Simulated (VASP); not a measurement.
Set up this calculation in VASP 6.6.1, as the native input.

```
Task                   : relaxation of cell and atoms
Functional             : r2SCAN
Dispersion             : rVV10
Potentials or basis    : VASP PAW PBE potentials, release 64 (Ta_sv_GW, N)
Cutoff                 : 770 eV
k mesh                 : 11 × 11 × 11
Occupations            : fermi-dirac, width 0.05 eV
Spin                   : no spin polarisation
Dipole correction      : no
Further INCAR settings : ALGO = Normal; EDIFF = 1e-07; IBRION = 2; EDIFFG = -0.03; NSW = 80; ISIF = 3
```

TaN:

```
CELL_PARAMETERS angstrom
0.00000 2.17900 2.17900
2.17900 0.00000 2.17900
2.17900 2.17900 0.00000
ATOMIC_POSITIONS crystal
Ta 0.50000 0.50000 0.50000
N 0.00000 0.00000 0.00000
```

One way to write it, as run:

POSCAR

```
TaN
1.0
    0.0000000000      2.1790000000      2.1790000000
    2.1790000000      0.0000000000      2.1790000000
    2.1790000000      2.1790000000      0.0000000000
Ta N
1 1
Direct
    0.5000000000      0.5000000000      0.5000000000
    0.0000000000      0.0000000000      0.0000000000
```

INCAR.step1

```
  PREC = Accurate
  ENCUT = 770
  ISMEAR = -1
  SIGMA = 0.05
  LREAL = F
  LASPH = T
  NELM = 120
  GGA = PE
  ALGO = Normal
  EDIFF = 1E-5
  LWAVE = T
  LCHARG = F
  GGA_COMPAT = F
  IBRION = 2
  ISIF = 3
  EDIFFG = -0.005
  NELMIN = 4
  NSW = 100
```

INCAR.step2

```
  PREC = Accurate
  ENCUT = 770
  EDIFF = 1E-7
  ISMEAR = -1
  SIGMA = 0.05
  LREAL = F
  LASPH = T
  NELM = 120
  ALGO = Normal
  ISIF = 3
  LWAVE = F
  LCHARG = F
  METAGGA = R2SCAN
  LMIXTAU = T
  LUSE_VDW = T
  IVDW_NL = 2
  BPARAM = 11.95
  CPARAM = 0.0093
  IBRION = 2
  NSW = 80
  EDIFFG = -0.03
  ISTART = 1
  GGA_COMPAT = F
  NELMIN = 4
```

KPOINTS

```
Automatic mesh
0
Gamma
  11 11 11
```

Potentials or basis: VASP PAW PBE potentials, release 64 (Ta_sv_GW, N).

Run with:

```bash
$ cat potpaw_PBE.64/Ta_sv_GW/POTCAR potpaw_PBE.64/N/POTCAR > POTCAR
$ cp INCAR.step1 INCAR
$ mpirun -np 1 vasp_std > vasp.out
$ cp INCAR.step2 INCAR
$ mpirun -np 1 vasp_std > vasp.out
```

It gave:

The relaxed volume is 10.57 Å³/atom. The relaxed cell is a = 3.104 Å, b = 3.104 Å, c = 3.104 Å, α = 60.00°, β = 60.00°, γ = 60.00°. The space group after relaxing (to 0.1 Å) is Fm-3m (No. 225). The energy gained by relaxing is 5.5 meV/atom, the ionic steps are 3 and the pressure after relaxing is -0.1 GPa. The band gap on the k mesh is zero (bands 9 and 10 overlap by 3.93 eV).

Caveat: the highest band is partly filled, so the run has too few bands; the PAW data sets were made with another functional, which shifts forces and pressure a little; spin-orbit coupling is left out, which moves the levels of the heavy elements.

It took 5.1 min on 1 thread of Intel(R) Xeon(R) 6975P-C (Granite Rapids), with other jobs on the host, peak memory 0.3 GiB.
